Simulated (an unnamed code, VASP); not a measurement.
# BiClO in two plane-wave programs

Aim: how closely do two programs agree when they are given the same cell, functional and k mesh?

Method: plane waves, with VASP 6.6.1 beside it; band structure at LDA and band structure at PBEsol, in the unnamed code.

## (1) Starting point

It takes space group P4/nmm (No. 129, tetragonal). Conventional cell: a = 3.886 Å, b = 3.886 Å, c = 7.349 Å, α = 90.00°, β = 90.00°, γ = 90.00°. Bi has 4 O at 2.31 Å and 4 Cl at 3.06 Å nearest. Cl has 4 Bi at 3.06 Å nearest. Nearest to O lie 4 Bi at 2.31 Å. Farther neighbours and most contacts between anions are not listed.

## (2) VASP: band structure, LDA

Levels along a path test the potential and the projectors away from the mesh points.

Lines of VASP's logs that name or quote its potential files are left out.

Contents of INCAR:

```
SYSTEM = BiClO
PREC = Accurate
ENCUT = 520
EDIFF = 1E-06
NELM = 100
ISMEAR = 0
SIGMA = 0.02
LREAL = .FALSE.
ALGO = Normal
GGA = CA
NBANDS = 44
LORBIT = 11
LWAVE = .FALSE.
LCHARG = .FALSE.
KPAR = 4
NCORE = 2
```

Contents of POSCAR:

```
BiClO
1.0
    3.8855100000      0.0000000000      0.0000000000
    0.0000000000      3.8855100000      0.0000000000
    0.0000000000      0.0000000000      7.3489000000
Bi Cl O
2 2 2
Direct
    0.5000000000      0.0000000000      0.3290400000
    0.0000000000      0.5000000000      0.6709600000
    0.0000000000      0.5000000000      0.1472000000
    0.5000000000      0.0000000000      0.8528000000
    0.0000000000      0.0000000000      0.5000000000
    0.5000000000      0.5000000000      0.5000000000
```

Contents of KPOINTS:

```
Automatic mesh
0
Gamma
4 4 2
0 0 0
```

Contents of KPOINTS_OPT:

```
Line mode
16
Line-mode
Reciprocal
  0.00000000   0.00000000   0.00000000 GAMMA
  0.00000000   0.50000000   0.00000000 X

  0.00000000   0.50000000   0.00000000 X
  0.50000000   0.50000000   0.00000000 M

  0.50000000   0.50000000   0.00000000 M
  0.00000000   0.00000000   0.00000000 GAMMA

  0.00000000   0.00000000   0.00000000 GAMMA
  0.00000000   0.00000000   0.50000000 Z

  0.00000000   0.00000000   0.50000000 Z
  0.00000000   0.50000000   0.50000000 R

  0.00000000   0.50000000   0.50000000 R
  0.50000000   0.50000000   0.50000000 A

  0.50000000   0.50000000   0.50000000 A
  0.00000000   0.00000000   0.50000000 Z

  0.00000000   0.50000000   0.00000000 X
  0.00000000   0.50000000   0.50000000 R

  0.50000000   0.50000000   0.00000000 M
  0.50000000   0.50000000   0.50000000 A
```

PAW data sets: Bi_d, Cl and O (PBE family, release 64).

The run is started by

```sh
$ mpirun -np 8 vasp_std
```

Numbers of over 12 decimals in the logs are rounded to 6 here.

The program printed:

```text
[banner, memory and clock lines left out]
running    8 mpi-ranks, on    1 nodes
 distrk:  each k-point on    2 cores,    4 groups
 distr:  one band on    2 cores,    1 groups

 POSCAR found type information on POSCAR BiClO
 POSCAR found :  3 types and       6 ions
|                                                                             |
|               ----> ADVICE to this user running VASP <----                  |
|                                                                             |
|     You enforced a specific xc type in the INCAR file but a different       |
|     [... a line on the potential file left out ...]
|     I HOPE YOU KNOW WHAT YOU ARE DOING!                                     |
|                                                                             |

 LDA part: xc-table for (Slater(with rela. corr.)+CA(PZ))
 , standard interpolation
 POSCAR, INCAR and KPOINTS ok, starting setup
 FFT: planning ... GRIDC
 FFT: planning ... GRID_SOFT
 FFT: planning ... GRID
 WAVECAR not read
 entering main loop
       N       E                     dE             d eps       ncg     rms          rms(c)
DAV:   1     0.660047534472E+03    0.66005E+03   -0.26810E+04  1056   0.146E+03
DAV:   2     0.629513072557E+02   -0.59710E+03   -0.56058E+03  1080   0.424E+02
DAV:   3    -0.322777649596E+02   -0.95229E+02   -0.91917E+02  1240   0.168E+02
DAV:   4    -0.371194357638E+02   -0.48417E+01   -0.48112E+01  1260   0.395E+01
DAV:   5    -0.372959935152E+02   -0.17656E+00   -0.17650E+00  1512   0.769E+00    0.118E+01
DAV:   6    -0.334030795655E+02    0.38929E+01   -0.11032E+01  1552   0.346E+01    0.530E+00
DAV:   7    -0.332282961772E+02    0.17478E+00   -0.27412E+00  1212   0.757E+00    0.295E+00
DAV:   8    -0.331913518833E+02    0.36944E-01   -0.44576E-01  1240   0.294E+00    0.112E+00
DAV:   9    -0.331800202127E+02    0.11332E-01   -0.29230E-02  1652   0.121E+00    0.394E-01
DAV:  10    -0.331794525281E+02    0.56768E-03   -0.95798E-03  1340   0.650E-01    0.100E-01
DAV:  11    -0.331794399846E+02    0.12543E-04   -0.53987E-04  1284   0.128E-01    0.376E-02
DAV:  12    -0.331794369789E+02    0.30057E-05   -0.89927E-05  1348   0.721E-02    0.608E-03
DAV:  13    -0.331794372300E+02   -0.25110E-06   -0.16263E-05  1352   0.224E-02    0.568E-03
DAV:  14    -0.331794369766E+02    0.25341E-06   -0.22746E-06   824   0.898E-03
   1 F= -.33179437E+02 E0= -.33179437E+02  d E =-.169027E-38
 Start KPOINTS_OPT (optional k-point list driver)
k-point batch [1-12\144]
       N       E                     dE             ncg
DAV:   1     0.364352426781E+04   -0.25173E+04     1056
DAV:   2    -0.334028024255E+04   -0.69838E+04     1056
DAV:   3    -0.448116968611E+04   -0.11409E+04     1216
DAV:   4    -0.454212664542E+04   -0.60957E+02     1280
DAV:   5    -0.454413834016E+04   -0.20117E+01     1384
DAV:   6    -0.454419438358E+04   -0.56043E-01     1368
DAV:   7    -0.454419784022E+04   -0.34566E-02     1552
DAV:   8    -0.454419785752E+04   -0.17297E-04     1332
DAV:   9    -0.454419785778E+04   -0.26248E-06      824
[...]
k-point batch [133-144\144]
       N       E                     dE             ncg
DAV:   1     0.338362597693E+04   -0.21281E+05     1064
DAV:   2    -0.354287284551E+04   -0.69265E+04     1072
DAV:   3    -0.462106985498E+04   -0.10782E+04     1260
DAV:   4    -0.467217744111E+04   -0.51108E+02     1276
DAV:   5    -0.467398879196E+04   -0.18114E+01     1568
DAV:   6    -0.467401643147E+04   -0.27640E-01     1380
DAV:   7    -0.467401708735E+04   -0.65588E-03     1576
DAV:   8    -0.467401709811E+04   -0.10765E-04     1364
DAV:   9    -0.467401709831E+04   -0.19161E-06      888
```

Parts of OUTCAR (step 2):

```text
ion  position               nearest neighbor table
   1  0.500  0.000  0.329-   5 2.31   6 2.31   6 2.31   5 2.31   3 3.06   3 3.06   3 3.06   3 3.06
                             2 3.72   2 3.72   2 3.72   2 3.72
   2  0.000  0.500  0.671-   5 2.31   6 2.31   5 2.31   6 2.31   4 3.06   4 3.06   4 3.06   4 3.06
                             1 3.72   1 3.72   1 3.72   1 3.72
   3  0.000  0.500  0.147-   1 3.06   1 3.06   1 3.06   1 3.06
   4  0.500  0.000  0.853-   2 3.06   2 3.06   2 3.06   2 3.06
   5  0.000  0.000  0.500-   1 2.31   2 2.31   2 2.31   1 2.31
   6  0.500  0.500  0.500-   1 2.31   2 2.31   1 2.31   2 2.31

  LATTYP: Found a simple tetragonal cell.
 ALAT       =     3.8855100000
 C/A-ratio  =     1.8913604649

 Subroutine GETGRP returns: Found 16 space group operations
 (whereof  8 operations were pure point group operations)

The static configuration has the point symmetry D_2d.
 The point group associated with its full space group is D_4h.

 Found     12 irreducible k-points:

   k-points           NKPTS =     12   k-points in BZ     NKDIM =     12   number of bands    NBANDS=     44

   dimension x,y,z NGX =    30 NGY =   30 NGZ =   56
   dimension x,y,z NGXF=    60 NGYF=   60 NGZF=  112

   ENCUT  =  520.0 eV  38.22 Ry    6.18 a.u.   7.22  7.22 13.66*2*pi/ulx,y,z

   NELECT =      56.0000    total number of electrons

 k-points in reciprocal lattice and weights: Automatic mesh
   0.00000000  0.00000000  0.00000000       0.031
   0.25000000  0.00000000  0.00000000       0.125
   0.50000000  0.00000000  0.00000000       0.062
   0.25000000  0.25000000  0.00000000       0.125
   0.50000000  0.25000000  0.00000000       0.125
   0.50000000  0.50000000  0.00000000       0.031
   0.00000000  0.00000000  0.50000000       0.031
   0.25000000  0.00000000  0.50000000       0.125
   0.50000000  0.00000000  0.50000000       0.062
   0.25000000  0.25000000  0.50000000       0.125
   0.50000000  0.25000000  0.50000000       0.125
   0.50000000  0.50000000  0.50000000       0.031

 average (electrostatic) potential at core
       1-104.9930       2-104.9930       3 -89.1534       4 -89.1534       5 -69.0980
       6 -69.0980

 E-fermi :   4.6270

 k-point     1 :       0.0000    0.0000    0.0000
  band No.  band energies     occupation
    ...
     24       3.0718      2.00000
     25       3.4609      2.00000
     26       3.4609      2.00000
     27       3.5216      2.00000
     28       3.7252      2.00000
     29       7.5068      0.00000
     30       8.1829      0.00000
     31       9.7462      0.00000
     32       9.7462      0.00000
     33      11.6340      0.00000
    ...

 k-point     2 :       0.2500    0.0000    0.0000
  band No.  band energies     occupation
    ...
     24       3.2299      2.00000
     25       3.4896      2.00000
     26       3.9948      2.00000
     27       4.1241      2.00000
     28       4.2369      2.00000
     29       8.7271      0.00000
     30       9.0838      0.00000
     31       9.2647      0.00000
     32       9.4455      0.00000
     33      10.1190      0.00000
    ...

 k-point     3 :       0.5000    0.0000    0.0000
  band No.  band energies     occupation
    ...
     24       3.5030      2.00000
     25       3.6037      2.00000
     26       3.6037      2.00000
     27       4.4353      2.00000
     28       4.4353      2.00000
     29       9.0161      0.00000
     30       9.0161      0.00000
     31       9.6411      0.00000
     32       9.6411      0.00000
     33      10.2829      0.00000
    ...

  Total       -1.9968726     -1.9968726     -1.6482571      0.0000000     -0.0000000      0.0000000
  in kB      -28.8364993    -28.8364993    -23.8022015      0.0000000     -0.0000000      0.0000000
  external PRESSURE =     -27.1584001 kB  Pullay stress =       0.0000000 kB

  energy-cutoff  :      520.00
  volume of cell :      110.95
      direct lattice vectors                 reciprocal lattice vectors
     3.885510000  0.000000000  0.000000000     0.257366472  0.000000000  0.000000000
     0.000000000  3.885510000  0.000000000     0.000000000  0.257366472  0.000000000
     0.000000000  0.000000000  7.348900000     0.000000000  0.000000000  0.136074787

 POSITION                                       TOTAL-FORCE (eV/Angst)
 -----------------------------------------------------------------------------------
      1.94276      0.00000      2.41808         0.000000      0.000000      0.001649
      0.00000      1.94276      4.93082         0.000000      0.000000     -0.001649
      0.00000      1.94276      1.08176         0.000000      0.000000      0.106211
      1.94276      0.00000      6.26714         0.000000      0.000000     -0.106211
      0.00000      0.00000      3.67445        -0.000000      0.000000      0.000000
      1.94276      1.94276      3.67445         0.000000      0.000000      0.000000
 -----------------------------------------------------------------------------------
    total drift:                                0.000000      0.000000      0.000000

  FREE ENERGIE OF THE ION-ELECTRON SYSTEM (eV)
  ---------------------------------------------------
  free  energy   TOTEN  =       -33.1794369766 eV

  energy  without entropy=      -33.1794369766  energy(sigma->0) =      -33.17943698

 total charge
# of ion       s       p       d       tot
------------------------------------------
    1        1.644   0.853  10.021  12.518
    2        1.644   0.853  10.021  12.518
    3        1.587   3.461   0.000   5.048
    4        1.587   3.461   0.000   5.048
    5        1.564   3.397   0.000   4.961
    6        1.564   3.397   0.000   4.961
--------------------------------------------------
tot          9.589  15.421  20.043  45.053

[... 3 further parts left out ...]
```

Spin-orbit coupling is off here; with elements this heavy it splits and shifts levels by tenths of an eV or more. At this level the cell is under a tension of 2.7 GPa, so at these settings it is away from equilibrium.

## (3) the unnamed code: band structure, LDA

The unnamed code runs on its default PAW (the set named soft_2) files.

The same cell, functional (in two slightly different forms), mesh and smearing now go to the unnamed code, which takes its cutoff from its data sets.

Contents of input.yaml:

```yaml
crystal:
  lattice:
    - [3.88551, 0.0, 0.0]
    - [0.0, 3.88551, 0.0]
    - [0.0, 0.0, 7.3489]
  atoms:
    - { symbol: Bi, position: [0.5, 0.0, 0.32904] }
    - { symbol: Bi, position: [0.0, 0.5, 0.67096] }
    - { symbol: Cl, position: [0.0, 0.5, 0.1472] }
    - { symbol: Cl, position: [0.5, 0.0, 0.8528] }
    - { symbol: O, position: [0.0, 0.0, 0.5] }
    - { symbol: O, position: [0.5, 0.5, 0.5] }
hamiltonian:
  xc: lda
  pseudopotentials: { kind: paw }
kpoints:
  mp_grid: { grid: [4, 4, 2] }
  band_path:
    path:
      - [0.0, 0.0, 0.0]
      - [0.0, 0.13333, 0.0]
      - [0.0, 0.3, 0.0]
      - [0.0, 0.46667, 0.0]
      - [0.1, 0.5, 0.0]
      - [0.26667, 0.5, 0.0]
      - [0.43333, 0.5, 0.0]
      - [0.43333, 0.43333, 0.0]
      - [0.26667, 0.26667, 0.0]
      - [0.1, 0.1, 0.0]
      - [0.0, 0.0, 0.03333]
      - [0.0, 0.0, 0.2]
      - [0.0, 0.0, 0.36667]
      - [0.0, 0.0, 0.5]
      - [0.0, 0.16667, 0.5]
      - [0.0, 0.3, 0.5]
      - [0.0, 0.4, 0.5]
      - [0.0, 0.46667, 0.5]
      - [0.1, 0.5, 0.5]
      - [0.26667, 0.5, 0.5]
      - [0.43333, 0.5, 0.5]
      - [0.43333, 0.43333, 0.5]
      - [0.26667, 0.26667, 0.5]
      - [0.1, 0.1, 0.5]
      - [0.0, 0.5, 0.03333]
      - [0.0, 0.5, 0.2]
      - [0.0, 0.5, 0.36667]
      - [0.5, 0.5, 0.0]
      - [0.5, 0.5, 0.16667]
      - [0.5, 0.5, 0.33333]
      - [0.5, 0.5, 0.5]
    npoints: 1
scf:
  occupations: { method: gaussian, width: 0.02 }
  n_extra_bands: 9
output:
  forces: true
  stress: true
  eigenvalues: true
  write_density: true
  write_potential: true
  elf: true
  volumetric_format: npy
```

The run is started by

```sh
$ dft run input.yaml --threads 4 --pin off --max-ram 9216MiB --backend cpu --events-out ev --progress --plain --runs-dir out
```

The program printed:

```text
scf.n_extra_bands = 9 over 28 filled bands (N_el = 56.0): the run solves 37 bands
Engine: dft, x86_64-unknown-linux-gnu
Pseudopotentials: kind: paw
Pseudopotential: Bi, paw, valence charge 15, recommended cutoff 420 eV (normal), Bi.paw
Pseudopotential: Cl, paw, valence charge 7, recommended cutoff 420 eV (normal), Cl.paw
Pseudopotential: O, paw, valence charge 6, recommended cutoff 420 eV (normal), O.paw
Functional definition: SPW92
  exchange = slater_x
  correlation = pw_c
Crystal: 6 atoms, lattice volume = 110.948 Å³
Basis set: ecut = 420 eV, 2177 PW (Γ)
Bands: 37, of which v1, the nominal top of the filled ones, is band 28 counted from 1 (27 counted from 0)
Symmetry: 16 space group operations
Space group: P4/nmm (ITA 129), of the structure as read, at distance tolerance 4.8e-5 Å
k-points: 12 of 32
Non-local potential: Bi, projectors of the file, l = 0: 2, l = 1: 2, l = 2: 2, l = 3: 2
Non-local potential: Cl, projectors of the file, l = 0: 2, l = 1: 2, l = 2: 2
Non-local potential: O, projectors of the file, l = 0: 2, l = 1: 2, l = 2: 1
PAW form: soft (Blöchl's): semilocal exchange-correlation on the pseudo side does not see the compensation charge
PAW frozen core: Bi, regenerated for the run's functional, and the local potential with it (the file was generated under x = pbe(κ = 0.804, μ = 0.219515), c = pbe(β = 0.066725))
PAW frozen core: Cl, regenerated for the run's functional, and the local potential with it (the file was generated under x = pbe(κ = 0.804, μ = 0.219515), c = pbe(β = 0.066725))
PAW frozen core: O, regenerated for the run's functional, and the local potential with it (the file was generated under x = pbe(κ = 0.804, μ = 0.219515), c = pbe(β = 0.066725))
PAW one-centre angular grid: Bi, 590 points (default); XC on 64 Gauss nodes
PAW one-centre angular grid: Cl, 110 points (default); XC on 64 Gauss nodes
PAW one-centre angular grid: O, 110 points (default); XC on 64 Gauss nodes
Initial density: superposition of atomic densities (neutral atoms: chi_scale 0, normalization atom), corrected by the library's trained network
Initial wavefunctions: pseudopotential atomic-orbital guess
Functional: x = slater, c = lda
SCF iter   1: F=—  HF=-27373.204760 eV  |F-HF|=—  |Δ(HF+E_count)|=         —  Δρ=1.25e-2  dr2=1.73e-1  ethr=1.77e-3  ⟨swp⟩=7.8  Hψ=2186  notcnv=0  defer=1
preconditioner: auto → Resta (q_TF=auto, 2.434 Å⁻¹)  ε∞=3.1  [insulator: Δε(μ)=2.421 eV  Ē_g=18.038 eV  σ=0.020 eV  W_gap=1.00  n_scr=28 (ndim 8)  ℏωp=26.4 eV  f_vac=0.006  D(μ)=0.00/eV (n_scr^D=0)  ε∞_Penn≈3.1]
SCF iter   2: F=—  HF=-27373.169095 eV  |F-HF|=—  |Δ(HF+E_count)|=   3.57e-2  Δρ=5.29e-3  dr2=3.47e-2  ethr=3.08e-4  ⟨swp⟩=2.0  Hψ=604  notcnv=0  defer=32
SCF iter   3: F=—  HF=-27373.159971 eV  |F-HF|=—  |Δ(HF+E_count)|=   9.12e-3  Δρ=8.98e-4  dr2=9.86e-4  ethr=6.20e-5  ⟨swp⟩=2.0  Hψ=616  notcnv=0  defer=33
SCF iter   4: F=—  HF=-27373.159689 eV  |F-HF|=—  |Δ(HF+E_count)|=   2.82e-4  Δρ=1.03e-4  dr2=9.21e-6  ethr=1.76e-6  ⟨swp⟩=2.2  Hψ=559  notcnv=0  defer=33
SCF iter   5: F=—  HF=-27373.159736 eV  |F-HF|=—  |Δ(HF+E_count)|=   4.71e-5  Δρ=2.63e-5  dr2=1.10e-6  ethr=1.64e-8  ⟨swp⟩=2.3  Hψ=741  notcnv=0  defer=33
SCF iter   6: F=-27373.159735 eV  HF=-27373.159735 eV  |F-HF|=1.54e-8  |Δ(HF+E_count)|=   3.05e-7  Δρ=5.26e-6  dr2=3.83e-8  ethr=1.79e-10  ⟨swp⟩=12.9  Hψ=3800  notcnv=0
SCF 1 converged in 6 iterations: F = -27373.159735 eV  dr2 = 3.83e-8
  greatest PAW one-centre occupation: 0.991 electrons in one spin orbital (limit 2), on the Bi atom at site 1 (counted from 0), in its partial waves of l = 2
NSCF: frozen V_eff on 31 k-points
SCF converged after 6 iterations
Free energy (F): -27373.159735 eV
Harris-Foulkes:  -27373.159735 eV  (|F-HF|=1.54e-8)
Internal energy: -27373.159735 eV  (E = F + TS)
E sigma→0 (E₀):  -27373.159735 eV
Fermi energy:    8.805329 eV
--- Per-component energies (eV) ---
  E_band       = -210.410146
  E_kinetic    = 1273.331980
  E_local      = -4735.493410  (includes V_loc(G=0)·N_el)
  E_nonlocal   = 1296.616375
  E_hartree    = 1662.573298
  E_xc         = -660.007337
  E_vxc        = -721.134869  (∫ρ·V_xc dr)
  E_paw        = -22249.856647  (= ΣΔE_a)
  E_vpaw       = -648.873208  (= ΣTr[D̂ρ^β])
  E_aug_tail   = 0.004217  (compensation charges beyond the density's cutoff)
  E_ewald      = -3960.893269
  E_core_change = 0.565057  (= ΣΔE_core)
  E_smearing   = -0.000000  (= −TS)
  E_closure    = 0.000000  (closes the sum)
  Σ components = -27373.159735   (vs F -27373.159735, Δ=0.00e0)
--- Forces (eV/Å), atoms counted from 1 ---
  atom   1  Bi     0.00000000     0.00000000     0.10179659
  atom   2  Bi     0.00000000     0.00000000    -0.10179659
  atom   3  Cl     0.00000000     0.00000000     0.11635628
  atom   4  Cl     0.00000000     0.00000000    -0.11635628
  atom   5  O      0.00000000     0.00000000     0.00000000
  atom   6  O      0.00000000     0.00000000    -0.00000000
  max |Σ_I F_I| component: 1.39e-17 eV/Å
--- Stress (GPa, compression-positive) ---
       -3.302999       0.000000       0.000000
        0.000000      -3.302999       0.000000
        0.000000       0.000000      -2.726705
  P = ⅓ Tr σ = -3.1109 GPa (-31.109 kbar)
--- Band table (eV; the first three rows and the last of 12) ---
  k-point 0: bands = [... 24 lower, 6.5546, 6.5546, 6.6140, 6.8037, 10.5916, 11.2705, 12.8212, 12.8212, ... 5 higher]
  k-point 1: bands = [... 24 lower, 6.8425, 6.8425, 7.1951, 7.2400, 10.0903, 10.4305, 12.8318, 12.8318, ... 5 higher]
  k-point 2: bands = [... 24 lower, 6.5821, 7.0879, 7.1954, 7.3186, 11.8077, 12.1686, 12.3414, 12.5178, ... 5 higher]
  k-point 11: bands = [... 24 lower, 6.2078, 6.2078, 6.9269, 6.9269, 12.0294, 12.0294, 13.5503, 13.5503, ... 5 higher]
```

Wall time 1.6 s (4 threads of Intel Xeon at 2.60GHz (Ice Lake), shared host); peak memory 0.46 GiB; 5.2 s of CPU time.

## (4) Comparison

Known differences besides the PAW data sets themselves: the two LDA forms differ slightly; the cutoff is 420 eV in the unnamed code and 520 eV in VASP; the unnamed code makes its cores anew for this functional, VASP keeps those of its PBE data sets. Total energies have different zeros and are not compared.

Both answers:

```tsv
quantity	unnamed code	VASP	difference
pressure (GPa)	-3.11	-2.72	-0.40
gap over the path points (eV)	2.490	2.476	+0.014
```

Forces (eV/Å; atoms numbered as in POSCAR):

```tsv
atom	unnamed code x, y, z	VASP x, y, z
Bi1	0.000, 0.000, 0.102	0.000, 0.000, 0.002
Bi2	0.000, 0.000, -0.102	0.000, 0.000, -0.002
Cl3	0.000, 0.000, 0.116	0.000, 0.000, 0.106
Cl4	0.000, 0.000, -0.116	0.000, 0.000, -0.106
O5	0.000, 0.000, 0.000	0.000, 0.000, 0.000
O6	0.000, 0.000, 0.000	0.000, 0.000, 0.000
```

Levels at points of the path, from each program's valence-band top (eV; 4 filled, then empty):

```tsv
k (reciprocal lattice)	unnamed code	VASP
0.000 0.000 0.000	-1.05 -1.05 -0.99 -0.80 2.99 3.67 5.22	-1.07 -1.07 -1.01 -0.81 2.98 3.65 5.22
0.000 0.133 0.000	-1.05 -0.72 -0.67 -0.65 3.48 3.95 4.93	-1.08 -0.73 -0.69 -0.66 3.47 3.93 4.92
0.000 0.300 0.000	-0.99 -0.52 -0.31 -0.18 4.28 4.86 4.88	-1.02 -0.55 -0.31 -0.18 4.27 4.86 4.87
0.000 0.467 0.000	-0.99 -0.82 -0.11 -0.09 4.42 4.58 5.01	-1.01 -0.84 -0.11 -0.09 4.42 4.57 5.01
0.100 0.500 0.000	-0.90 -0.90 -0.30 -0.30 4.60 4.60 5.02	-0.93 -0.93 -0.31 -0.31 4.59 4.59 5.01
0.267 0.500 0.000	-1.02 -1.02 -0.70 -0.70 4.45 4.45 5.37	-1.05 -1.05 -0.72 -0.72 4.45 4.45 5.37
0.433 0.500 0.000	-0.75 -0.75 -0.70 -0.70 4.06 4.06 5.69	-0.77 -0.77 -0.72 -0.72 4.06 4.06 5.69
0.433 0.433 0.000	-0.86 -0.81 -0.70 -0.66 4.05 4.17 5.58	-0.88 -0.82 -0.72 -0.67 4.05 4.16 5.58
0.267 0.267 0.000	-0.83 -0.69 -0.63 -0.41 3.89 4.96 5.24	-0.85 -0.70 -0.64 -0.42 3.88 4.95 5.23
0.100 0.100 0.000	-0.95 -0.72 -0.64 -0.62 3.53 3.99 4.62	-0.97 -0.74 -0.66 -0.63 3.52 3.97 4.62
```

The forces differ by 34 meV/Å r.m.s., which is 94.7 % of the r.m.s. force of 0.04 eV/Å (both taken over all components). Among the levels compared (up to four filled and three empty ones at each point), filled levels agree within 25 meV and empty ones within 22 meV. The unnamed code's pressure holds a Pulay correction of 0.33 GPa; VASP's holds none.

(Continued in part 2 of 2.)

[Lines on the potential files, build, host, timing and source positions are cut from VASP's logs without a mark.]

[Logs are printed without paths, hosts, clocks, repeated set-up lines and the standing remarks that a program may print on its own settings, such as how far it seeks lower states.]

[Hosts, paths, dates, database ids (printed as entryN), source tags and the programs' standing remarks are cut or masked in the printed files.]
